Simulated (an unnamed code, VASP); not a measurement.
# ZnSe (Stilleite): VASP beside the unnamed code

One calculation is typed for both programs; each brings its own data sets. How far apart do they land? The cell is taken from a series of runs on this material, whose earlier steps may have relaxed, scaled, displaced or heated it; both programs get it as it stands.

Program: the unnamed code. Level of theory: plane waves, with VASP 6.6.1 beside it; PBE. Results are calculated unless marked as measured.

## Step 1: The structure

Symmetry: Imm2, No. 44, orthorhombic system. The conventional cell has a = 4.013 Å, b = 4.054 Å, c = 5.765 Å, α = 90.00°, β = 90.00°, γ = 90.00°. Nearest to Zn lie 4 Se at 2.48 Å. Nearest to Se lie 4 Zn at 2.48 Å. Farther neighbours and most contacts between anions are not listed.

## Step 2: VASP: zone-centre phonons, PBE

Second derivatives magnify differences that forces hide, and they need a tight electronic threshold.

Lines of VASP's logs that name or quote its potential files are left out.

Input file INCAR:

```
SYSTEM = ZnSe
PREC = Accurate
ENCUT = 500
EDIFF = 1E-08
NELM = 120
ISMEAR = 0
SIGMA = 0.01
LREAL = .FALSE.
ALGO = Normal
GGA = PE
NBANDS = 15
LORBIT = 11
LWAVE = .FALSE.
LCHARG = .FALSE.
ISIF = 2
IBRION = 8
LASPH = .TRUE.
GGA_COMPAT = .FALSE.
EFERMI = MIDGAP
KPAR = 2
```

Input file POSCAR:

```
ZnSe
1.0
   -0.0143447688      2.8519961174      2.8827458644
    2.8519961174     -0.0143447688      2.8827458644
    2.8376513487      2.8376513487      0.0000000000
Zn Se
1 1
Direct
    0.0008143859      0.0008143859      0.9991856141
    0.7491856141      0.7491856141      0.7508143859
```

Input file KPOINTS:

```
Automatic mesh
0
Gamma
12 12 12
0 0 0
```

Potentials, in the order of the species: Zn and Se (PBE family, release 64).

The run is started by

```
$ mpirun -np 2 vasp_std
```

Numbers of over 12 decimals in the logs are rounded to 6 here.

Output:

```text
[banner, memory and clock lines left out]
running    2 mpi-ranks, on    1 nodes
 distrk:  each k-point on    1 cores,    2 groups
 distr:  one band on    1 cores,    1 groups

 POSCAR found type information on POSCAR ZnSe
 POSCAR found :  2 types and       2 ions
 LDA part: xc-table for (Slater+PW92), standard interpolation
 POSCAR, INCAR and KPOINTS ok, starting setup
 FFT: planning ... GRIDC
 FFT: planning ... GRID_SOFT
 FFT: planning ... GRID
 WAVECAR not read
 entering main loop
       N       E                     dE             d eps       ncg     rms          rms(c)
DAV:   1     0.861217765477E+02    0.86122E+02   -0.87087E+03  8400   0.133E+03
DAV:   2    -0.756273034011E+00   -0.86878E+02   -0.82037E+02  9261   0.254E+02
DAV:   3    -0.627379492403E+01   -0.55175E+01   -0.54939E+01 10185   0.634E+01
DAV:   4    -0.632081394965E+01   -0.47019E-01   -0.47012E-01  9961   0.636E+00
DAV:   5    -0.632104503400E+01   -0.23108E-03   -0.23108E-03 10787   0.403E-01    0.450E+00
DAV:   6    -0.604938351118E+01    0.27166E+00   -0.56912E-01 12452   0.248E+01    0.346E+00
DAV:   7    -0.603142319345E+01    0.17960E-01   -0.15851E-01  9478   0.368E+00    0.147E+00
DAV:   8    -0.603133157766E+01    0.91616E-04   -0.44230E-03 10508   0.637E-01    0.440E-01
DAV:   9    -0.603160040654E+01   -0.26883E-03   -0.10847E-03  9863   0.256E-01    0.686E-02
DAV:  10    -0.603169876972E+01   -0.98363E-04   -0.14896E-04 10326   0.961E-02    0.180E-02
DAV:  11    -0.603170420255E+01   -0.54328E-05   -0.28939E-05  9625   0.391E-02    0.531E-03
DAV:  12    -0.603170539164E+01   -0.11891E-05   -0.29339E-06 10626   0.102E-02    0.334E-03
DAV:  13    -0.603170546583E+01   -0.74183E-07   -0.57903E-07  9646   0.618E-03    0.696E-04
DAV:  14    -0.603170551028E+01   -0.44457E-07   -0.50451E-08 10738   0.262E-03    0.503E-04
DAV:  15    -0.603170551012E+01    0.16598E-09   -0.58389E-09  7574   0.133E-03
   1 F= -.60317055E+01 E0= -.60317055E+01  d E =0.000000E+00
 Linear response reoptimize wavefunctions to high precision
DAV:   1    -0.603170552059E+01   -0.10470E-07   -0.77962E-10  7847   0.420E-04
DAV:   2    -0.603170552060E+01   -0.17053E-10   -0.15708E-10  5061   0.112E-04
 Linear response DOF=           4
 Linear response progress:
  Degree of freedom:   1/  4
       N       E                     dE             d eps       ncg     rms          rms(c)
RMM:   1    -0.211673608923E+00   -0.21167E+00   -0.16647E-02 36461   0.195E+00
RMM:   2    -0.210193976808E+00    0.14796E-02   -0.21715E-03 41479   0.336E-01    0.796E-02
RMM:   3    -0.209883369628E+00    0.31061E-03   -0.29512E-05 47060   0.427E-02    0.484E-02
RMM:   4    -0.209454617013E+00    0.42875E-03   -0.19788E-05 47961   0.310E-02    0.260E-03
RMM:   5    -0.209463771879E+00   -0.91549E-05   -0.60409E-07 50531   0.463E-03    0.749E-04
RMM:   6    -0.209459055177E+00    0.47167E-05   -0.81827E-08 50989   0.140E-03    0.426E-04
RMM:   7    -0.209458293617E+00    0.76156E-06   -0.19170E-08 48932   0.660E-04    0.430E-05
RMM:   8    -0.209458306065E+00   -0.12448E-07   -0.87181E-10 52311   0.113E-04    0.249E-05
RMM:   9    -0.209458409516E+00   -0.10345E-06    0.12585E-09 49984   0.657E-05    0.502E-06
RMM:  10    -0.209458410663E+00   -0.11468E-08    0.32039E-10 48892   0.150E-05    0.327E-06
 first order change of Fermi-energy  -0.27471E-04
 force on displaced ion       1 direction 1 :  -5.213  -0.054  -0.000
 Linear response progress:
  Degree of freedom:   2/  4
       N       E                     dE             d eps       ncg     rms          rms(c)
RMM:   1    -0.211697361048E+00   -0.21170E+00   -0.16639E-02 11778   0.194E+00
RMM:   2    -0.210246915697E+00    0.14504E-02   -0.21807E-03 13344   0.334E-01    0.803E-02
RMM:   3    -0.209936686793E+00    0.31023E-03   -0.28686E-05 15084   0.425E-02    0.487E-02
RMM:   4    -0.209509972207E+00    0.42671E-03   -0.19484E-05 15294   0.308E-02    0.258E-03
RMM:   5    -0.209518964172E+00   -0.89920E-05   -0.58344E-07 16120   0.453E-03    0.787E-04
RMM:   6    -0.209515043730E+00    0.39204E-05   -0.78599E-08 16207   0.149E-03    0.408E-04
RMM:   7    -0.209513934211E+00    0.11095E-05   -0.27260E-08 15514   0.624E-04    0.623E-05
RMM:   8    -0.209514032230E+00   -0.98018E-07   -0.26844E-09 16560   0.136E-04    0.254E-05
RMM:   9    -0.209514137328E+00   -0.10510E-06   -0.10915E-09 15928   0.682E-05    0.525E-06
RMM:  10    -0.209514134585E+00    0.27431E-08    0.87145E-11 15699   0.154E-05    0.363E-06
 first order change of Fermi-energy   0.51716E+00
 force on displaced ion       1 direction 3 :   0.000   0.000  -5.210
 Linear response progress:
  Degree of freedom:   3/  4
       N       E                     dE             d eps       ncg     rms          rms(c)
RMM:   1    -0.825164314030E-01   -0.82516E-01    0.10581E-01 63358   0.166E+00
RMM:   2    -0.820186096260E-01    0.49782E-03   -0.29511E-03 40668   0.454E-01    0.109E-01
RMM:   3    -0.822539944854E-01   -0.23538E-03   -0.13566E-04 45761   0.902E-02    0.612E-02
RMM:   4    -0.826738923159E-01   -0.41990E-03   -0.40206E-05 46023   0.447E-02    0.758E-03
RMM:   5    -0.826945681869E-01   -0.20676E-04   -0.15398E-06 46451   0.831E-03    0.418E-03
RMM:   6    -0.826854143421E-01    0.91538E-05   -0.98511E-08 46035   0.237E-03    0.143E-03
RMM:   7    -0.826839773911E-01    0.14370E-05   -0.68940E-08 45845   0.972E-04    0.210E-04
RMM:   8    -0.826861631751E-01   -0.21858E-05    0.16193E-09 47088   0.234E-04    0.544E-05
RMM:   9    -0.826860481020E-01    0.11507E-06   -0.25014E-10 45358   0.129E-04    0.855E-06
RMM:  10    -0.826859980320E-01    0.50070E-07    0.51442E-09 47630   0.219E-05    0.640E-06
RMM:  11    -0.826860232001E-01   -0.25168E-07    0.34088E-09 44156   0.134E-05    0.203E-06
RMM:  12    -0.826860289542E-01   -0.57541E-08    0.45230E-09 33267   0.594E-06    0.212E-07
 first order change of Fermi-energy   0.14137E-03
 force on displaced ion       2 direction 1 :  -5.137  -0.058  -0.001
 Linear response progress:
  Degree of freedom:   4/  4
       N       E                     dE             d eps       ncg     rms          rms(c)
RMM:   1    -0.825386523336E-01   -0.82539E-01    0.10710E-01 20079   0.166E+00
RMM:   2    -0.820714679474E-01    0.46718E-03   -0.29228E-03 13253   0.449E-01    0.110E-01
RMM:   3    -0.823146707731E-01   -0.24320E-03   -0.13080E-04 14681   0.900E-02    0.617E-02
RMM:   4    -0.827405403652E-01   -0.42587E-03   -0.42880E-05 14791   0.454E-02    0.768E-03
RMM:   5    -0.827599560139E-01   -0.19416E-04   -0.17617E-06 14804   0.864E-03    0.421E-03
RMM:   6    -0.827509401990E-01    0.90158E-05   -0.18826E-07 14705   0.243E-03    0.155E-03
RMM:   7    -0.827493598165E-01    0.15804E-05   -0.67032E-08 14445   0.103E-03    0.216E-04
RMM:   8    -0.827515852527E-01   -0.22254E-05   -0.96233E-09 15002   0.245E-04    0.554E-05
RMM:   9    -0.827515629885E-01    0.22264E-07   -0.40103E-09 14394   0.129E-04    0.110E-05
RMM:  10    -0.827514609184E-01    0.10207E-06    0.14738E-10 15498   0.230E-05    0.692E-06
RMM:  11    -0.827514894161E-01   -0.28498E-07   -0.43919E-10 14458   0.114E-05    0.234E-06
RMM:  12    -0.827514967672E-01   -0.73510E-08   -0.36274E-10 12246   0.485E-06    0.394E-07
 first order change of Fermi-energy  -0.51655E+00
 force on displaced ion       2 direction 3 :   0.000   0.000  -5.166
 Linear response finished
```

Parts of OUTCAR (step 2):

```text
ion  position               nearest neighbor table
   1  0.001  0.001  0.999-   2 2.48   2 2.48   2 2.48   2 2.48
   2  0.749  0.749  0.751-   1 2.48   1 2.48   1 2.48   1 2.48

  LATTYP: Found a body centered orthorhombic cell.
 ALAT       =     4.0130450226
 B/A-ratio  =     1.0101103109
 C/A-ratio  =     1.4366875269

 Subroutine GETGRP returns: Found  4 space group operations
 (whereof  4 operations were pure point group operations)

The static configuration has the point symmetry C_2v.

 Found    280 irreducible k-points:

   k-points           NKPTS =    280   k-points in BZ     NKDIM =    280   number of bands    NBANDS=     15

   dimension x,y,z NGX =    30 NGY =   30 NGZ =   30
   dimension x,y,z NGXF=    60 NGYF=   60 NGZF=   60

   ENCUT  =  500.0 eV  36.75 Ry    6.06 a.u.   7.39  7.39  7.32*2*pi/ulx,y,z

   NELECT =      18.0000    total number of electrons

 k-points in reciprocal lattice and weights: Automatic mesh
   0.00000000  0.00000000  0.00000000       0.001
   0.08333333  0.00000000  0.00000000       0.002
   0.16666667 -0.00000000  0.00000000       0.002
   0.25000000 -0.00000000  0.00000000       0.002
   0.33333333  0.00000000  0.00000000       0.002
   0.41666667 -0.00000000  0.00000000       0.002
   0.50000000 -0.00000000  0.00000000       0.001
   0.08333333  0.08333333  0.00000000       0.001
   0.16666667  0.08333333  0.00000000       0.002
[...]
0.25000000  0.25000000  0.50000000       0.001
  -0.25000000  0.25000000  0.50000000       0.001

 average (electrostatic) potential at core
       1 -37.2777       2 -56.1634

  Total        0.1705383      0.1705383      0.0603215      0.1114921     -0.0000000     -0.0000000
  in kB        5.8265219      5.8265219      2.0609134      3.8091809     -0.0000000     -0.0000000
  external PRESSURE =       4.5713191 kB  Pullay stress =       0.0000000 kB

  energy-cutoff  :      500.00
  volume of cell :       46.89
      direct lattice vectors                 reciprocal lattice vectors
    -0.014344769  2.851996117  2.882745864    -0.174438429  0.174438429  0.173445744
     2.851996117 -0.014344769  2.882745864     0.174438429 -0.174438429  0.173445744
     2.837651349  2.837651349  0.000000000     0.176202055  0.176202055 -0.173445744

 POSITION                                       TOTAL-FORCE (eV/Angst)
 -----------------------------------------------------------------------------------
      2.83765      2.83765      0.00470        -0.000000     -0.000000      0.000500
      4.25648      4.25648      4.31942         0.000000      0.000000     -0.000500
 -----------------------------------------------------------------------------------
    total drift:                                0.000000      0.000000     -0.000356

 Eigenvectors and eigenvalues of the dynamical matrix
 ----------------------------------------------------

   1 f  =    5.980220 THz    37.574828 2PiTHz  199.478653 cm-1    24.732190 meV
             X         Y         Z           dx          dy          dz
      2.837651  2.837651  0.004695    -0.524610   -0.524610    0.000000
      4.256477  4.256477  4.319423     0.474114    0.474114   -0.000000

   2 f  =    5.955028 THz    37.416544 2PiTHz  198.638349 cm-1    24.628005 meV
             X         Y         Z           dx          dy          dz
      2.837651  2.837651  0.004695    -0.000000   -0.000000   -0.741028
      4.256477  4.256477  4.319423     0.000000    0.000000    0.671475

   3 f  =    5.916518 THz    37.174580 2PiTHz  197.353801 cm-1    24.468742 meV
             X         Y         Z           dx          dy          dz
      2.837651  2.837651  0.004695     0.524822   -0.524822    0.000000
      4.256477  4.256477  4.319423    -0.473879    0.473879   -0.000000

   4 f/i=    0.012672 THz     0.079620 2PiTHz    0.422690 cm-1     0.052407 meV
             X         Y         Z           dx          dy          dz
      2.837651  2.837651  0.004695     0.000000    0.000000    0.671475
      4.256477  4.256477  4.319423     0.000000    0.000000    0.741028

   5 f/i=    0.020597 THz     0.129414 2PiTHz    0.687039 cm-1     0.085182 meV
             X         Y         Z           dx          dy          dz
      2.837651  2.837651  0.004695    -0.474114   -0.474114    0.000000
      4.256477  4.256477  4.319423    -0.524610   -0.524610    0.000000

   6 f/i=    0.023027 THz     0.144683 2PiTHz    0.768098 cm-1     0.095232 meV
             X         Y         Z           dx          dy          dz
      2.837651  2.837651  0.004695     0.473879   -0.473879   -0.000000
      4.256477  4.256477  4.319423     0.524822   -0.524822   -0.000000

 ELASTIC MODULI CONTR FROM IONIC RELAXATION (kBar)
 Direction    XX          YY          ZZ          XY          YZ          ZX
 --------------------------------------------------------------------------------
 XX          -0.1896     -0.1896     -0.2098     -5.2668      0.0000      0.0000
 YY          -0.1896     -0.1896     -0.2098     -5.2668      0.0000      0.0000
 ZZ          -0.2098     -0.2098     -0.2322     -5.8291      0.0000      0.0000
 XY          -5.2668     -5.2668     -5.8291   -146.3113      0.0000      0.0000
 YZ           0.0000      0.0000      0.0000      0.0000   -143.3640     -8.2255
 ZX           0.0000      0.0000      0.0000      0.0000     -8.2255   -138.2337
 --------------------------------------------------------------------------------
```

(Part 1 of 2 ends here.)

[Lines on the potential files, build, host, timing and source positions are cut from VASP's logs without a mark.]

[Logs are printed without paths, hosts, clocks, repeated set-up lines and the standing remarks that a program may print on its own settings, such as how far it seeks lower states.]

[Hosts, paths, dates, database ids (printed as entryN), source tags and the programs' standing remarks are cut or masked in the printed files.]

[VASP runs that did not converge can be left out without a line of their own.]
